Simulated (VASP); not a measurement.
# CrB2: magnetic orders

Is CrB2 a ferromagnet or an antiferromagnet at this level? The start is a cell from a database of measured crystal structures.

Method: PBE, spin-polarised, from parallel moments; plane waves and PAW (Cr_pv, B), in the first sound run; inputs show where later runs differ, in VASP 6.6.1.

### 1. The structure

Symmetry: P6/mmm, No. 191, hexagonal system. The conventional cell has a = 2.970 Å, b = 2.970 Å, c = 3.070 Å, α = 90.00°, β = 90.00°, γ = 120.00°. Nearest to Cr lie 12 B at 2.30 Å. Nearest to B lie 3 B at 1.71 Å and 6 Cr at 2.30 Å. Farther neighbours are not listed.

Coordinates:

```xyz
3
Lattice="2.9700 0.0000 0.0000 -1.4850 2.5721 0.0000 0.0000 0.0000 3.0700" Properties=species:S:1:pos:R:3 pbc="T T T"
Cr    0.0000    0.0000    0.0000
B     0.0000    1.7147    1.5350
B     1.4850    0.8574    1.5350
```

### 2. Magnetic order, 3 atoms, start order ferro

Each run starts from other signs of the moments at the same geometry and cutoff; gentle mixing helps it keep them. Any wave vector in a name is a fraction of the reciprocal vectors of the first cell as typed.

The input, INCAR:

```
SYSTEM = CrB2
PREC = Accurate
ENCUT = 390
EDIFF = 1E-06
NELM = 150
ISMEAR = -1
SIGMA = 0.05
LREAL = .FALSE.
ALGO = Normal
GGA = PE
NBANDS = 15
ISPIN = 2
MAGMOM = 2.5 0 0
LASPH = .TRUE.
LMAXMIX = 4
LORBIT = 11
LWAVE = .FALSE.
LCHARG = .TRUE.
KPAR = 4
AMIX = 0.2
BMIX = 1E-04
AMIX_MAG = 0.8
BMIX_MAG = 1E-04
```

The input, POSCAR:

```
CrB2
1.0
    2.9700000000      0.0000000000      0.0000000000
   -1.4850000000      2.5720954492      0.0000000000
    0.0000000000      0.0000000000      3.0700000000
Cr B
1 2
Direct
    0.0000000000      0.0000000000      0.0000000000
    0.3333333333      0.6666666667      0.5000000000
    0.6666666667      0.3333333333      0.5000000000
```

The input, KPOINTS:

```
Automatic mesh
0
Gamma
14 14 12
0 0 0
```

PAW data sets: Cr_pv and B (PBE family, release 64).

Command:

```
mpirun -np 4 vasp_std
```

The program printed:

```text
[banner, memory and clock lines left out]
running    4 mpi-ranks, on    1 nodes
 distrk:  each k-point on    1 cores,    4 groups
 distr:  one band on    1 cores,    1 groups

 POSCAR found type information on POSCAR CrB
 POSCAR found :  2 types and       3 ions
 LDA part: xc-table for (Slater+PW92), standard interpolation
 POSCAR, INCAR and KPOINTS ok, starting setup
 FFT: planning ... GRIDC
 FFT: planning ... GRID_SOFT
 FFT: planning ... GRID
 WAVECAR not read
 entering main loop
       N       E                     dE             d eps       ncg     rms          rms(c)
DAV:   1     0.998310591917E+02    0.99831E+02   -0.80835E+03 10125   0.101E+03
DAV:   2    -0.260157329814E+02   -0.12585E+03   -0.12161E+03 10752   0.305E+02
DAV:   3    -0.297318517183E+02   -0.37161E+01   -0.36403E+01 13287   0.559E+01
DAV:   4    -0.297705862537E+02   -0.38735E-01   -0.38686E-01 11850   0.549E+00
DAV:   5    -0.297713677064E+02   -0.78145E-03   -0.78143E-03 14106   0.617E-01    0.245E+01
DAV:   6    -0.239449962044E+02    0.58264E+01   -0.24449E+01 12167   0.503E+01    0.639E+00
DAV:   7    -0.239853774009E+02   -0.40381E-01   -0.85150E-01 11207   0.924E+00    0.540E+00
DAV:   8    -0.239675923069E+02    0.17785E-01   -0.58696E-02 13524   0.207E+00    0.351E+00
DAV:   9    -0.239561255040E+02    0.11467E-01   -0.61669E-02 10633   0.310E+00    0.102E+00
DAV:  10    -0.239603090864E+02   -0.41836E-02   -0.69030E-03 12479   0.888E-01    0.341E-01
DAV:  11    -0.239595337720E+02    0.77531E-03   -0.21063E-03 11725   0.383E-01    0.166E-01
DAV:  12    -0.239595326313E+02    0.11407E-05   -0.38017E-04 11655   0.249E-01    0.501E-02
DAV:  13    -0.239595281353E+02    0.44960E-05   -0.47942E-05 12542   0.650E-02    0.190E-02
DAV:  14    -0.239595242712E+02    0.38640E-05   -0.12027E-05 12142   0.250E-02    0.822E-03
DAV:  15    -0.239595236518E+02    0.61947E-06   -0.18551E-06  8354   0.139E-02
   1 F= -.23959524E+02 E0= -.23950750E+02  d E =-.175473E-01  mag=     1.2384
```

The job ended after 11 s (4 MPI ranks of Intel Xeon 6975P-C (Granite Rapids), shared host; peak memory 0.66 GiB).

Lines that name or quote the potential files are left out of all logs, and their timing lines are given in words.

Parts of OUTCAR (step 2):

```text
ion  position               nearest neighbor table
   1  0.000  0.000  0.000-   2 2.30   3 2.30   2 2.30   3 2.30   2 2.30   2 2.30   3 2.30   3 2.30
                             3 2.30   3 2.30   2 2.30   2 2.30
   2  0.333  0.667  0.500-   3 1.71   3 1.71   3 1.71   1 2.30   1 2.30   1 2.30   1 2.30   1 2.30
                             1 2.30
   3  0.667  0.333  0.500-   2 1.71   2 1.71   2 1.71   1 2.30   1 2.30   1 2.30   1 2.30   1 2.30
                             1 2.30

  LATTYP: Found a hexagonal cell.
 ALAT       =     2.9700000000
 C/A-ratio  =     1.0336700337

 Subroutine GETGRP returns: Found 24 space group operations
 (whereof 24 operations were pure point group operations)

The static configuration has the point symmetry D_6h.

 Found    168 irreducible k-points:

   k-points           NKPTS =    168   k-points in BZ     NKDIM =    168   number of bands    NBANDS=     15

   dimension x,y,z NGX =    20 NGY =   20 NGZ =   20
   dimension x,y,z NGXF=    40 NGYF=   40 NGZF=   40

   ENCUT  =  390.0 eV  28.66 Ry    5.35 a.u.   4.78  4.78  4.94*2*pi/ulx,y,z

   NELECT =      18.0000    total number of electrons

 k-points in reciprocal lattice and weights: Automatic mesh
   0.00000000  0.00000000  0.00000000       0.000
   0.07142857  0.00000000  0.00000000       0.003
   0.14285714 -0.00000000  0.00000000       0.003
   0.21428571 -0.00000000  0.00000000       0.003
   0.28571429 -0.00000000  0.00000000       0.003
   0.35714286 -0.00000000  0.00000000       0.003
   0.42857143 -0.00000000  0.00000000       0.003
   0.50000000 -0.00000000  0.00000000       0.001
   0.07142857  0.07142857  0.00000000       0.003
[...]
0.28571429  0.28571429  0.50000000       0.003
   0.35714286  0.28571429  0.50000000       0.003

 average (electrostatic) potential at core
       1 -66.7131       2 -22.6081       3 -22.6081

 E-fermi :  10.3145

 spin component 1
 k-point     1 :       0.0000    0.0000    0.0000
  band No.  band energies     occupation
    ...
      6       6.4973      1.00000
      7       6.6199      1.00000
      8       7.5649      1.00000
      9       9.8969      0.99976
     10       9.8969      0.99976
     11      12.3971      0.00000
     12      12.3971      0.00000
     13      15.5926      0.00000
     14      15.5926      0.00000
     15      17.5981      0.00000

 k-point     2 :       0.0714    0.0000    0.0000
  band No.  band energies     occupation
    ...
      6       6.5050      1.00000
      7       6.6558      1.00000
      8       7.4169      1.00000
      9       9.8778      0.99984
     10      10.1520      0.96274
     11      11.9979      0.00000
     12      12.0379      0.00000
     13      15.9445      0.00000
     14      16.1874      0.00000
     15      16.6531      0.00000

 k-point     3 :       0.1429   -0.0000    0.0000
  band No.  band energies     occupation
    ...
      5       5.6222      1.00000
      6       6.5176      1.00000
      7       6.7463      1.00000
      8       7.1090      1.00000
      9       9.8248      0.99994
     10      10.7694      0.00011
     11      11.2686      0.00000
     12      11.3918      0.00000
     13      16.4759      0.00000
     14      16.6619      0.00000
    ...

 k-point     4 :       0.2143   -0.0000    0.0000
  band No.  band energies     occupation
    ...
      5       4.6686      1.00000
      6       6.5098      1.00000
      7       6.8028      1.00000
      8       6.8225      1.00000
      9       9.7491      0.99999
     10      10.6935      0.00051
     11      10.8454      0.00002
     12      11.5495      0.00000
     13      16.6406      0.00000
     14      16.8666      0.00000
    ...

 k-point     5 :       0.2857   -0.0000    0.0000
  band No.  band energies     occupation
    ...
      5       3.5331      1.00000
      6       6.4637      1.00000
      7       6.5614      1.00000
      8       6.8091      1.00000
      9       9.6667      1.00000
     10      10.4473      0.06566
     11      10.4979      0.02494
     12      12.3596      0.00000
     13      16.6459      0.00000
     14      17.1069      0.00000
    ...

 k-point     6 :       0.3571   -0.0000    0.0000
  band No.  band energies     occupation
    ...
      5       2.3224      1.00000
      6       6.3885      1.00000
      7       6.3977      1.00000
      8       6.7064      1.00000
      9       9.5934      1.00000
     10      10.3312      0.41773
     11      10.4942      0.02680
     12      13.0771      0.00000
     13      16.5951      0.00000
     14      16.6474      0.00000
    ...

  Total       -0.5827586     -0.5827586     -1.0401120      0.0000000      0.0000000      0.0000000
  in kB      -39.8123099    -39.8123099    -71.0573151      0.0000000      0.0000000      0.0000000
  external PRESSURE =     -50.2273116 kB  Pullay stress =       0.0000000 kB

  energy-cutoff  :      390.00
  volume of cell :       23.45
      direct lattice vectors                 reciprocal lattice vectors
     2.970000000  0.000000000  0.000000000     0.336700337  0.194394030  0.000000000
    -1.485000000  2.572095449  0.000000000     0.000000000  0.388788060  0.000000000
     0.000000000  0.000000000  3.070000000     0.000000000  0.000000000  0.325732899

 POSITION                                       TOTAL-FORCE (eV/Angst)
 -----------------------------------------------------------------------------------
      0.00000      0.00000      0.00000        -0.000000      0.000000      0.000000
     -0.00000      1.71473      1.53500         0.000000     -0.000000      0.000000
      1.48500      0.85737      1.53500        -0.000000      0.000000      0.000000
 -----------------------------------------------------------------------------------
    total drift:                               -0.000000      0.000000      0.000000

  FREE ENERGIE OF THE ION-ELECTRON SYSTEM (eV)
  ---------------------------------------------------
  free  energy   TOTEN  =       -23.9595236518 eV

  energy  without entropy=      -23.9419763862  energy(sigma->0) =      -23.95075002

 total charge
# of ion       s       p       d       tot
------------------------------------------
    1        0.274   6.343   4.348  10.965
    2        0.687   1.340   0.000   2.027
    3        0.687   1.340   0.000   2.027
--------------------------------------------------
tot          1.648   9.024   4.348  15.020

 magnetization (x)
# of ion       s       p       d       tot
------------------------------------------
    1        0.007   0.009   1.241   1.257
    2       -0.004  -0.016   0.000  -0.020
    3       -0.004  -0.016   0.000  -0.020
--------------------------------------------------
tot         -0.002  -0.023   1.241   1.217

[... 6 further parts left out ...]
```

The cell holds one magnetic atom, so no antiferromagnetic order fits into it.

This step gave:

* electronic cycles: 15
* electrons: 18
* free energy (TOTEN): -23.96 eV
* energy at zero smearing: -23.95 eV
* Fermi energy: 10.31 eV
* moment of the cell, from the last line of the log: 1.238 μB
* metallic: yes

Spin moment in the PAW sphere by atom:

```tsv
atom	spin moment in the PAW sphere (μB)
Cr1	1.26
B2	-0.02
B3	-0.02
```

Spin density in the ab plane at fractional z = 0.500, with atoms of B within 0.2 Å of it.

Ten even steps from '0' (-6.02 × 1e-3 e/Å³) to '9' (8.21 × 1e-3 e/Å³):
```
863100000001368
532100000012356
211000000011233
100000000001121
000001000000110
000000000000000
000000000000000
000000000000000
000000000000000
001100000010000
112110000000000
233211000000011
565321000000123
886310000000136
985210000001258
```
Columns run along a (3.0 Å), rows up along b (3.0 Å). Atoms in or near the plane, at fractional coordinates: B at (0.33, 0.67), B at (0.67, 0.33).

Valence density in the ab plane at fractional z = 0.500, with atoms of B within 0.2 Å of it. It is the smooth field of the valence electrons, not physical close to the nuclei.

Ten even steps from '_' (0.20 e/Å³) to '@' (0.86 e/Å³):
```
____..::==##@@@@@@##==::..____
__..::==**%%@@@@%%**==::..____
..::==**##%%##%%##**==::......
--==**####====####**==--::::::
++##%%%%==..==%%%%##++========
##@@@@##====##@@@@####******##
@@@@@@%%##%%@@@@@@@@%%####%%@@
@@@@%%####%%@@@@@@@@%%##%%@@@@
####******####@@@@##====##@@@@
++========++##%%%%==..==%%%%##
--::::::--==**####====####**==
........::==**##%%##%%##**==::
______..::==**%%@@@@%%**==::..
______..::==##@@@@@@##==::..__
______..--++##@@@@##++--..____
```
Columns run along a (3.0 Å), rows up along b (3.0 Å). Atoms in or near the plane, at fractional coordinates: B at (0.33, 0.67), B at (0.67, 0.33).

The largest moment at the end is 1.26 μB, and the moments of the cell sum to 1.24 μB.

(Continued in part 2 of 3.)

[Lines on the potential files, build, host, timing and source positions are cut from VASP's logs without a mark.]

[Logs are printed without paths, hosts, clocks, repeated set-up lines and the standing remarks that a program may print on its own settings, such as how far it seeks lower states.]

[Hosts, paths, dates, database ids (printed as entryN), source tags and the programs' standing remarks are cut or masked in the printed files.]

[Runs that stopped without an error message from VASP are left out.]

[In band tables of VASP the shares of atoms and orbitals are scaled to a sum of 1 inside the atoms' spheres.]
